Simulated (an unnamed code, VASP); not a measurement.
**C (Diamond): VASP beside the unnamed code**

Wanted: the spread between two codes on one cell, functional and k mesh. The cell is taken from a series of runs on this material, whose earlier steps may have relaxed, scaled, displaced or heated it; both programs get it as it stands.

Calculated with the unnamed code; plane waves, with VASP 6.6.1 beside it; HSE06.

## (1) Set-up

It takes space group I4_1/amd (No. 141, tetragonal). Conventional cell: a = 2.623 Å, b = 2.623 Å, c = 3.567 Å, α = 90.00°, β = 90.00°, γ = 90.00°. C has 4 C at 1.59 Å nearest.

## (2) the unnamed code: single point, HSE06

The unnamed code runs on its PAW soft_1 files.

With cell and atoms fixed, the geometry can't cause a difference; cores, projectors, grids and the points listed under the comparison can.

Input file input.yaml:

```yaml
crystal:
  lattice:
    - [0.0, 1.8547048, 1.78337]
    - [1.8547048, 0.0, 1.78337]
    - [1.8547048, 1.8547048, 0.0]
  atoms:
    - { symbol: C, position: [0.0, 0.0, 0.0] }
    - { symbol: C, position: [0.25, 0.25, 0.25] }
kpoints:
  mp_grid: { grid: [6, 6, 6] }
  band_path:
    path:
      - [0.0, 0.0, 0.0]
      - [0.5, 0.0, 0.5]
      - [0.625, 0.25, 0.625]
      - [0.375, 0.375, 0.75]
      - [0.5, 0.5, 0.5]
      - [0.5, 0.25, 0.75]
      - [0.35, 0.0, 0.35]
    npoints: 1
hamiltonian:
  xc: hse06
  pseudopotentials: { kind: paw, paw: { folder: soft_1 } }
scf:
  occupations: { method: fixed }
  n_extra_bands: 4
output:
  eigenvalues: true
```

Started as:

```sh
> dft run input.yaml --threads 3 --pin off --max-ram 92160MiB --backend cuda --events-out ev --progress --plain --runs-dir out --devices 1 --max-vram 13GiB
```

Numbers of over 12 decimals in the logs are rounded to 6 here.

The log of the run:

```text
scf.n_extra_bands = 4 over 4 filled bands (N_el = 8.0): the run solves 8 bands
GPUs: using 1 of 1 available (devices: 1).
Engine: dft, x86_64-unknown-linux-gnu
Pseudopotentials: kind: paw
Pseudopotential: C, paw, valence charge 4, recommended cutoff 420 eV (normal), soft_1/C.paw
Functional definition: HSE06
  parameter a = 0.25
  parameter omega = 0.11/bohr
  exchange = pbe_x - a*pbe_x_sr(omega) + a*exact_x_sr(omega)
  correlation = pbe_c
davidson cushion auto → on  (no smearing: the cushion is to keep the highest requested band from converging to the state above it; pin scf.eigensolver.cushion to override)
device memory: the entry about to start is reckoned to put 0.3 GiB on a device that reports 32.4 GiB free (of which the cap on the GPU budget leaves the run 13.0 GiB)
GPU FFT provider: cuFFT
GPU libraries: cuBLAS 13.8.2, cuFFT 12.4.0, cuSOLVER 12.3.4
Crystal: 2 atoms, lattice volume = 12.269 Å³
Basis set: ecut = 420 eV, 257 PW (Γ)
Bands: 8, of which v1, the nominal top of the filled ones, is band 4 counted from 1 (3 counted from 0)
Symmetry: 16 space group operations
Space group: I41/amd (ITA 141), of the structure as read, at distance tolerance 2.3e-5 Å
k-points: 30 of 216
Non-local potential: C, projectors of the file, l = 0: 2, l = 1: 2, l = 2: 1
PAW form: soft (Blöchl's): semilocal exchange-correlation on the pseudo side does not see the compensation charge
PAW frozen core: C, regenerated for the run's functional, and the local potential with it (the file was generated under x = pbe(κ = 0.804, μ = 0.219515), c = pbe(β = 0.066725))
PAW one-centre angular grid: C, 110 points (default); XC on 64 Gauss nodes
Initial density: superposition of atomic densities (chi_scale 0.1, normalization cell)
Initial wavefunctions: pseudopotential atomic-orbital guess
GPU buffer pool allocated for 5832 grid points (all kernels)
GPU transforms: local potential and band sums: pruned to the plane-wave sphere, on 18×18×18
Functional: x = pbe(κ = 0.804, μ = 0.219515), c = pbe(β = 0.066725), warm-up for x = pbe(κ = 0.804, μ = 0.219515) + 0.25 (exact − pbe) at short range (hse, ω = 0.207870 Å⁻¹), c = pbe(β = 0.066725); HSE06 as pw.x's `hse` composes it (authors' and Libxc's form: `xc: wpbeh`)
SCF iter   1: F=—  HF=-501.922669 eV  |F-HF|=—  |Δ(HF+E_count)|=         —  Δρ=1.22e-1  dr2=1.29e0  ethr=1.00e-1  ⟨swp⟩=3.6  Hψ=869  notcnv=0
preconditioner: auto → none  [insulator: Δε(μ)=3.589 eV  Ē_g=18.454 eV  n_scr=0 (ndim 8)  ℏωp=30.0 eV  f_vac=0.000]
SCF iter   2: F=—  HF=-501.531749 eV  |F-HF|=—  |Δ(HF+E_count)|=   3.91e-1  Δρ=5.01e-2  dr2=1.87e-1  ethr=1.61e-2  ⟨swp⟩=2.1  Hψ=602  notcnv=0
iter 3 solved again at ethr=1.52e-5 eV; its pass at ethr=2.34e-3 eV (dr2=1.22e-3 eV) is discarded
SCF iter   3: F=—  HF=-501.492763 eV  |F-HF|=—  |Δ(HF+E_count)|=   3.90e-2  Δρ=5.27e-3  dr2=1.13e-3  ethr=1.52e-5  ⟨swp⟩=3.0  Hψ=1305  notcnv=0
SCF iter   4: F=-501.493295 eV  HF=-501.493293 eV  |F-HF|=2.33e-6  |Δ(HF+E_count)|=   5.29e-4  Δρ=2.47e-4  dr2=3.03e-6  ethr=1.42e-5  ⟨swp⟩=2.7  Hψ=629  notcnv=0
SCF 1 stopped early in 4 iterations: F = -501.493295 eV  dr2 = 3.03e-6
  greatest PAW one-centre occupation: 0.635 electrons in one spin orbital (limit 2), on the C atom at site 1 (counted from 0), in its partial waves of l = 0
device memory: the entry about to start is reckoned to put 0.8 GiB on a device that reports 33.7 GiB free (of which the cap on the GPU budget leaves the run 13.0 GiB)
GPU FFT provider: cuFFT
GPU libraries: cuBLAS 13.8.2, cuFFT 12.4.0, cuSOLVER 12.3.4
Initial density: handed on by an earlier stage of this run
Initial wavefunctions: those handed on with the density
GPU buffer pool allocated for 5832 grid points (all kernels)
GPU transforms: local potential and band sums: pruned to the plane-wave sphere, on 18×18×18
Functional: x = pbe(κ = 0.804, μ = 0.219515) + 0.25 (exact − pbe) at short range (hse, ω = 0.207870 Å⁻¹), c = pbe(β = 0.066725); HSE06 as pw.x's `hse` composes it (authors' and Libxc's form: `xc: wpbeh`)
Exchange kernel: α = 0.2500, screened, ω = 0.2079 Å⁻¹, Wigner–Seitz truncation, v(0) = 1022.3578 eV·Å³, q-mesh 6×6×6, nearest image of the exchange supercell L = 15.44 Å, pair-density grid 12×12×12, without the augmentation charges, whose exchange is taken in its separable form by FFT convolution over the k-point mesh (sized by the pseudopotential files, 15×15×15 at the most), smooth part of the exact exchange by density-matrix convolution in up to 447.3 MiB of GPU memory as planned if the GPU has room (build and FFT work areas not counted)
Frozen-core exchange: fock
SCF iter   1: F=—  HF=-501.581984 eV  |F-HF|=—  |Δ(HF+E_count)|=         —  Δρ=1.02e-2  dr2=5.86e-3  ethr=3.78e-7  ⟨swp⟩=5.9  Hψ=1398  notcnv=0
preconditioner: auto → none  [insulator: Δε(μ)=4.091 eV  Ē_g=20.996 eV  n_scr=0 (ndim 8)  ℏωp=30.0 eV  f_vac=0.000]
SCF iter   2: F=—  HF=-501.579074 eV  |F-HF|=—  |Δ(HF+E_count)|=   2.91e-3  Δρ=9.79e-4  dr2=1.24e-4  ethr=3.78e-7  ⟨swp⟩=4.0  Hψ=1038  notcnv=0
SCF iter   3: F=—  HF=-501.581113 eV  |F-HF|=—  |Δ(HF+E_count)|=   2.04e-3  Δρ=6.82e-4  dr2=1.65e-5  ethr=3.50e-7  ⟨swp⟩=4.0  Hψ=958  notcnv=0
SCF iter   4: F=-501.581106 eV  HF=-501.581106 eV  |F-HF|=1.32e-7  |Δ(HF+E_count)|=   6.23e-6  Δρ=4.78e-5  dr2=6.83e-7  ethr=1.99e-7  ⟨swp⟩=2.0  Hψ=600  notcnv=0
SCF 2 stopped early in 4 iterations: F = -501.581106 eV  dr2 = 6.83e-7
  greatest PAW one-centre occupation: 0.637 electrons in one spin orbital (limit 2), on the C atom at site 1 (counted from 0), in its partial waves of l = 0
hybrid outer 1: dexx = +2.167e-3 eV, tail = 1.06e-5 eV
GPU FFT provider: cuFFT
GPU libraries: cuBLAS 13.8.2, cuFFT 12.4.0, cuSOLVER 12.3.4
GPU buffer pool allocated for 5832 grid points (all kernels)
GPU transforms: local potential and band sums: pruned to the plane-wave sphere, on 18×18×18
Exchange kernel: α = 0.2500, screened, ω = 0.2079 Å⁻¹, Wigner–Seitz truncation, v(0) = 1022.3578 eV·Å³, q-mesh 6×6×6, nearest image of the exchange supercell L = 15.44 Å, pair-density grid 12×12×12, without the augmentation charges, whose exchange is taken in its separable form by FFT convolution over the k-point mesh (sized by the pseudopotential files, 15×15×15 at the most), smooth part of the exact exchange by density-matrix convolution in up to 447.3 MiB of GPU memory as planned if the GPU has room (build and FFT work areas not counted)
Frozen-core exchange: fock
SCF iter   1: F=—  HF=-501.581135 eV  |F-HF|=—  |Δ(HF+E_count)|=         —  Δρ=8.67e-5  dr2=3.28e-7  ethr=6.63e-7  ⟨swp⟩=2.5  Hψ=620  notcnv=0
preconditioner: auto → none  [insulator: Δε(μ)=4.159 eV  Ē_g=21.000 eV  n_scr=0 (ndim 8)  ℏωp=30.0 eV  f_vac=0.000]
iter 2 solved again at ethr=7.05e-11 eV; its pass at ethr=3.72e-9 eV (dr2=5.64e-9 eV) is discarded
SCF iter   2: F=-501.581135 eV  HF=-501.581135 eV  |F-HF|=3.38e-9  |Δ(HF+E_count)|=   1.68e-8  Δρ=1.62e-5  dr2=8.62e-9  ethr=7.05e-11  ⟨swp⟩=2.4  Hψ=1418  notcnv=0
SCF 3 converged in 2 iterations: F = -501.581135 eV  dr2 = 8.62e-9
hybrid outer 2: dexx = +1.147e-7 eV, tail = 2.31e-8 eV, Δε = 1.37e-3 eV (about 7.48e-5 eV left of the loop's levels)
device memory: the entry about to start is reckoned to put 0.2 GiB on a device that reports 27.9 GiB free (of which the cap on the GPU budget leaves the run 13.0 GiB)
NSCF: frozen V_eff on 7 k-points
hybrid SCF converged: 2 outer / 6 inner (+4 warm-up), last move |dexx| = 1.15e-7 eV, tail = 2.31e-8 eV
Stability not checked: this state was not tested for a lower state beside it, because the functional holds exact exchange (a hybrid, or Hartree-Fock), whose exchange loop this test does not read (fock_operator; see scf.lower_state_search)
Free energy (F): -501.581135 eV
Frozen-core exchange: fock
Harris-Foulkes:  -501.581135 eV  (|F-HF|=3.38e-9)
Internal energy: -501.581135 eV  (E = F + TS)
E sigma→0 (E₀):  -501.581135 eV
Fermi energy:    11.741842 eV
--- Per-component energies (eV) ---
  E_band       = 16.181091
  E_kinetic    = 174.195696
  E_local      = -114.683529  (includes V_loc(G=0)·N_el)
  E_nonlocal   = 44.204608
  E_hartree    = 27.216186
  E_xc         = -76.322684
  E_vxc        = -93.220756  (∫ρ·V_xc dr)
  E_exx        = -17.863434  (= α·E_x^exact, valence–valence)
  E_paw        = -199.232841  (= ΣΔE_a)
  E_vpaw       = -13.020210  (= ΣTr[D̂ρ^β])
  E_aug_tail   = 0.000035  (compensation charges beyond the density's cutoff)
  E_ewald      = -339.060738
  E_core_change = -0.034436  (= ΣΔE_core)
  E_smearing   = -0.000000  (= −TS)
  E_closure    = 0.000000  (closes the sum)
  Σ components = -501.581135   (vs F -501.581135, Δ=-5.68e-14)
--- Band table (eV; the first three rows and the last of 30) ---
  k-point 0: bands = ["-11.0917", "11.1782", "11.1782", "11.7418", "17.8013", "18.2841", "18.2841", "24.7096"]
  k-point 1: bands = ["-10.3045", "7.5038", "10.1298", "10.5943", "19.0832", "19.5601", "19.9085", "25.6661"]
  k-point 2: bands = ["-8.0049", "1.6413", "8.7167", "9.3200", "20.0377", "20.7619", "21.3089", "27.5840"]
  k-point 29: bands = ["-1.7431", "-1.7431", "4.6127", "4.6127", "16.5219", "16.5219", "29.4623", "29.4623"]
```

Run time: 21 s. Hardware: 1 × NVIDIA H100 80GB HBM3 (shared by up to 6 runs) with 3 threads of AMD EPYC 7R13 (Zen 3), shared host; peak memory 1 GiB.

## (3) VASP: single point, HSE06

The same cell, functional and mesh now go to VASP, with its own data sets.

Lines of VASP's logs that name or quote its potential files are left out.

The run reads the wave functions of an earlier VASP run, which isn't shown here.

Input file INCAR:

```
SYSTEM = C
PREC = Accurate
ENCUT = 520
EDIFF = 1E-06
NELM = 100
ISMEAR = 0
SIGMA = 0.01
LREAL = .FALSE.
ALGO = Normal
LHFCALC = .TRUE.
AEXX = 0.25
GGA = PE
HFSCREEN = 0.208
LASPH = .TRUE.
NBANDS = 10
PRECFOCK = Fast
LORBIT = 11
LWAVE = .FALSE.
LCHARG = .FALSE.
KPAR = 8
ISIF = 2
```

Input file POSCAR:

```
C
1.0
    0.0000000000      1.8547048000      1.7833700000
    1.8547048000      0.0000000000      1.7833700000
    1.8547048000      1.8547048000      0.0000000000
C
2
Direct
    0.0000000000      0.0000000000      0.0000000000
    0.2500000000      0.2500000000      0.2500000000
```

Input file KPOINTS:

```
Automatic mesh
0
Gamma
6 6 6
0 0 0
```

The projector-augmented-wave data sets are C (PBE family, release 64).

Started as:

```sh
> mpirun -np 8 vasp_std
```

The log of the run:

```text
[banner, memory and clock lines left out]
running    8 mpi-ranks, on    1 nodes
 distrk:  each k-point on    1 cores,    8 groups
 distr:  one band on    1 cores,    1 groups

 POSCAR found type information on POSCAR C
 POSCAR found :  1 types and       2 ions
|                                                                             |
|           W    W    AA    RRRRR   N    N  II  N    N   GGGG   !!!           |
|           W    W   A  A   R    R  NN   N  II  NN   N  G    G  !!!           |
|           W    W  A    A  R    R  N N  N  II  N N  N  G       !!!           |
|           W WW W  AAAAAA  RRRRR   N  N N  II  N  N N  G  GGG   !            |
|           WW  WW  A    A  R   R   N   NN  II  N   NN  G    G                |
|           W    W  A    A  R    R  N    N  II  N    N   GGGG   !!!           |
|                                                                             |
|     For optimal performance we recommend to set                             |
|       NCORE = 2 up to number-of-cores-per-socket                            |
|     NCORE specifies how many cores store one orbital (NPAR=cpu/NCORE).      |
|     This setting can greatly improve the performance of VASP for DFT.       |
|     The default, NCORE=1 might be grossly inefficient on modern             |
|     multi-core architectures or massively parallel machines. Do your        |
|     Unfortunately you need to use the default for GW and RPA                |
|     calculations (for HF NCORE is supported but not extensively tested      |
|     yet).                                                                   |
|                                                                             |

 LDA part: xc-table for (Slater+PW92), standard interpolation
 found WAVECAR, reading the header
 POSCAR, INCAR and KPOINTS ok, starting setup
 FFT: planning ... GRIDC
 FFT: planning ... GRID_SOFT
 FFT: planning ... GRID
 reading WAVECAR
 the WAVECAR file was read successfully
 initial charge from wavefunction
 entering main loop
       N       E                     dE             d eps       ncg     rms          rms(c)
DAV:   1    -0.208735213194E+02   -0.20874E+02   -0.30330E-01   612   0.420E+00    0.705E-01
DAV:   2    -0.208737147045E+02   -0.19339E-03   -0.14869E-03   644   0.327E-01    0.444E-01
DAV:   3    -0.208730337922E+02    0.68091E-03   -0.45062E-04   632   0.172E-01    0.238E-01
DAV:   4    -0.208728547362E+02    0.17906E-03   -0.14024E-04   630   0.995E-02    0.127E-01
DAV:   5    -0.208728068741E+02    0.47862E-04   -0.33647E-05   638   0.492E-02    0.673E-02
DAV:   6    -0.208727936883E+02    0.13186E-04   -0.77104E-06   634   0.240E-02    0.365E-02
DAV:   7    -0.208727897232E+02    0.39651E-05   -0.19187E-06   602   0.123E-02    0.198E-02
DAV:   8    -0.208727885622E+02    0.11610E-05   -0.47314E-07   312   0.633E-03    0.110E-02
DAV:   9    -0.208727882068E+02    0.35535E-06   -0.17614E-07   312   0.425E-03
   1 F= -.20872788E+02 E0= -.20872788E+02  d E =-.377227-138
```

Parts of OUTCAR (step 3):

```text
ion  position               nearest neighbor table
   1  0.000  0.000  0.000-   2 1.59   2 1.59   2 1.59   2 1.59
   2  0.250  0.250  0.250-   1 1.59   1 1.59   1 1.59   1 1.59

  LATTYP: Found a body centered tetragonal cell.
 ALAT       =     2.6229486824
 C/A-ratio  =     1.3598207331

 Subroutine GETGRP returns: Found 16 space group operations
 (whereof  8 operations were pure point group operations)

The static configuration has the point symmetry D_2d.
 The point group associated with its full space group is D_4h.

 Found     30 irreducible k-points:

   k-points           NKPTS =     30   k-points in BZ     NKDIM =    216   number of bands    NBANDS=     10

   dimension x,y,z NGX =    20 NGY =   20 NGZ =   20
   dimension x,y,z NGXF=    40 NGYF=   40 NGZF=   40

   ENCUT  =  520.0 eV  38.22 Ry    6.18 a.u.   4.78  4.78  4.88*2*pi/ulx,y,z

   NELECT =       8.0000    total number of electrons

 k-points in reciprocal lattice and weights: Automatic mesh
   0.00000000  0.00000000  0.00000000       0.005
   0.16666667  0.00000000  0.00000000       0.037
   0.33333333  0.00000000  0.00000000       0.037
   0.50000000  0.00000000  0.00000000       0.019
   0.16666667  0.16666667  0.00000000       0.009
   0.33333333  0.16666667  0.00000000       0.037
   0.50000000  0.16666667  0.00000000       0.037
  -0.33333333  0.16666667  0.00000000       0.037
  -0.16666667  0.16666667  0.00000000       0.019
[...]
0.50000000  0.00000000  0.50000000       0.009
  -0.33333333  0.16666667  0.50000000       0.019

  exchange ACFDT corr.  =         0.00000000  see jH, gK, PRB 81, 115126

 average (electrostatic) potential at core
       1 -42.8087       2 -42.8087

 E-fermi :   8.5764

 k-point     1 :       0.0000    0.0000    0.0000
  band No.  band energies     occupation
      1     -14.4299      2.00000
      2       7.8387      2.00000
      3       7.8387      2.00000
      4       8.4009      2.00000
      5      14.4545      0.00000
      6      14.9382      0.00000
      7      14.9382      0.00000
      8      21.4237      0.00000
      9      27.8582      0.00000
    ...

 k-point     2 :       0.1667    0.0000    0.0000
  band No.  band energies     occupation
      1     -13.6427      2.00000
      2       4.1623      2.00000
      3       6.7904      2.00000
      4       7.2545      2.00000
      5      15.7402      0.00000
      6      16.2160      0.00000
      7      16.5694      0.00000
      8      22.3727      0.00000
      9      28.9523      0.00000
    ...

 k-point     3 :       0.3333    0.0000    0.0000
  band No.  band energies     occupation
      1     -11.3438      2.00000
      2      -1.6987      2.00000
      3       5.3791      2.00000
      4       5.9823      2.00000
      5      16.7024      0.00000
      6      17.4152      0.00000
      7      17.9707      0.00000
      8      24.2728      0.00000
      9      29.5882      0.00000
    ...

  Total       -3.7235379     -3.7235379     -1.1347484      0.0000000      0.0000000      0.0000000
  in kB     -486.2339980   -486.2339980   -148.1798439      0.0000000      0.0000000      0.0000000
  external PRESSURE =    -373.5492800 kB  Pullay stress =       0.0000000 kB

  energy-cutoff  :      520.00
  volume of cell :       12.27
      direct lattice vectors                 reciprocal lattice vectors
     0.000000000  1.854704800  1.783370000    -0.269584680  0.269584680  0.280368067
     1.854704800  0.000000000  1.783370000     0.269584680 -0.269584680  0.280368067
     1.854704800  1.854704800  0.000000000     0.269584680  0.269584680 -0.280368067

 POSITION                                       TOTAL-FORCE (eV/Angst)
 -----------------------------------------------------------------------------------
      0.00000      0.00000      0.00000         0.000000      0.000000      0.000000
      0.92735      0.92735      0.89168        -0.000000     -0.000000     -0.000000
 -----------------------------------------------------------------------------------
    total drift:                                0.000000     -0.000000     -0.000000

  FREE ENERGIE OF THE ION-ELECTRON SYSTEM (eV)
  ---------------------------------------------------
  free  energy   TOTEN  =       -20.8727882068 eV

  energy  without entropy=      -20.8727882068  energy(sigma->0) =      -20.87278821

 total charge
# of ion       s       p       d       tot
------------------------------------------
    1        0.821   1.661   0.000   2.482
    2        0.821   1.661   0.000   2.482
--------------------------------------------------
tot          1.642   3.322   0.000   4.964

[... 3 further parts left out ...]
```

The run ends at a pressure of -37.35 GPa.

## (4) Differences

Known differences besides the potentials themselves: exact exchange at q = 0 is treated differently, which shows on coarse meshes; VASP keeps PBE cores, the unnamed code makes them for the functional; fixed occupations in the unnamed code, narrow Gaussian smearing in VASP; the cutoff is 420 eV in the unnamed code and 520 eV in VASP; VASP takes a coarser grid for exact exchange (PRECFOCK = Fast). Total energies have different zeros and are not compared.

Compared:

```
              quantity  unnamed  VASP  difference
gap on the k mesh (eV)   4.159  4.150      +0.009
```

A gap on the mesh is an upper bound, since the band edges may lie between its points.

## (5) Outcome

| Property | Result |
| --- | --- |
| difference in gap on the k mesh (single point, HSE06) | 0.0091 eV |

What this shows: The difference in gap on the k mesh is 0.0091 eV (single point, HSE06), within the 0.08 eV picked in this series as the mark of a large difference. How closely two codes agree says nothing of how well the functional describes the real material.

[Lines on the potential files, build, host, timing and source positions are cut from VASP's logs without a mark.]

[Logs are printed without paths, hosts, clocks, repeated set-up lines and the standing remarks that a program may print on its own settings, such as how far it seeks lower states.]

[Hosts, paths, dates, database ids (printed as entryN), source tags and the programs' standing remarks are cut or masked in the printed files.]

[VASP runs that did not converge can be left out without a line of their own.]
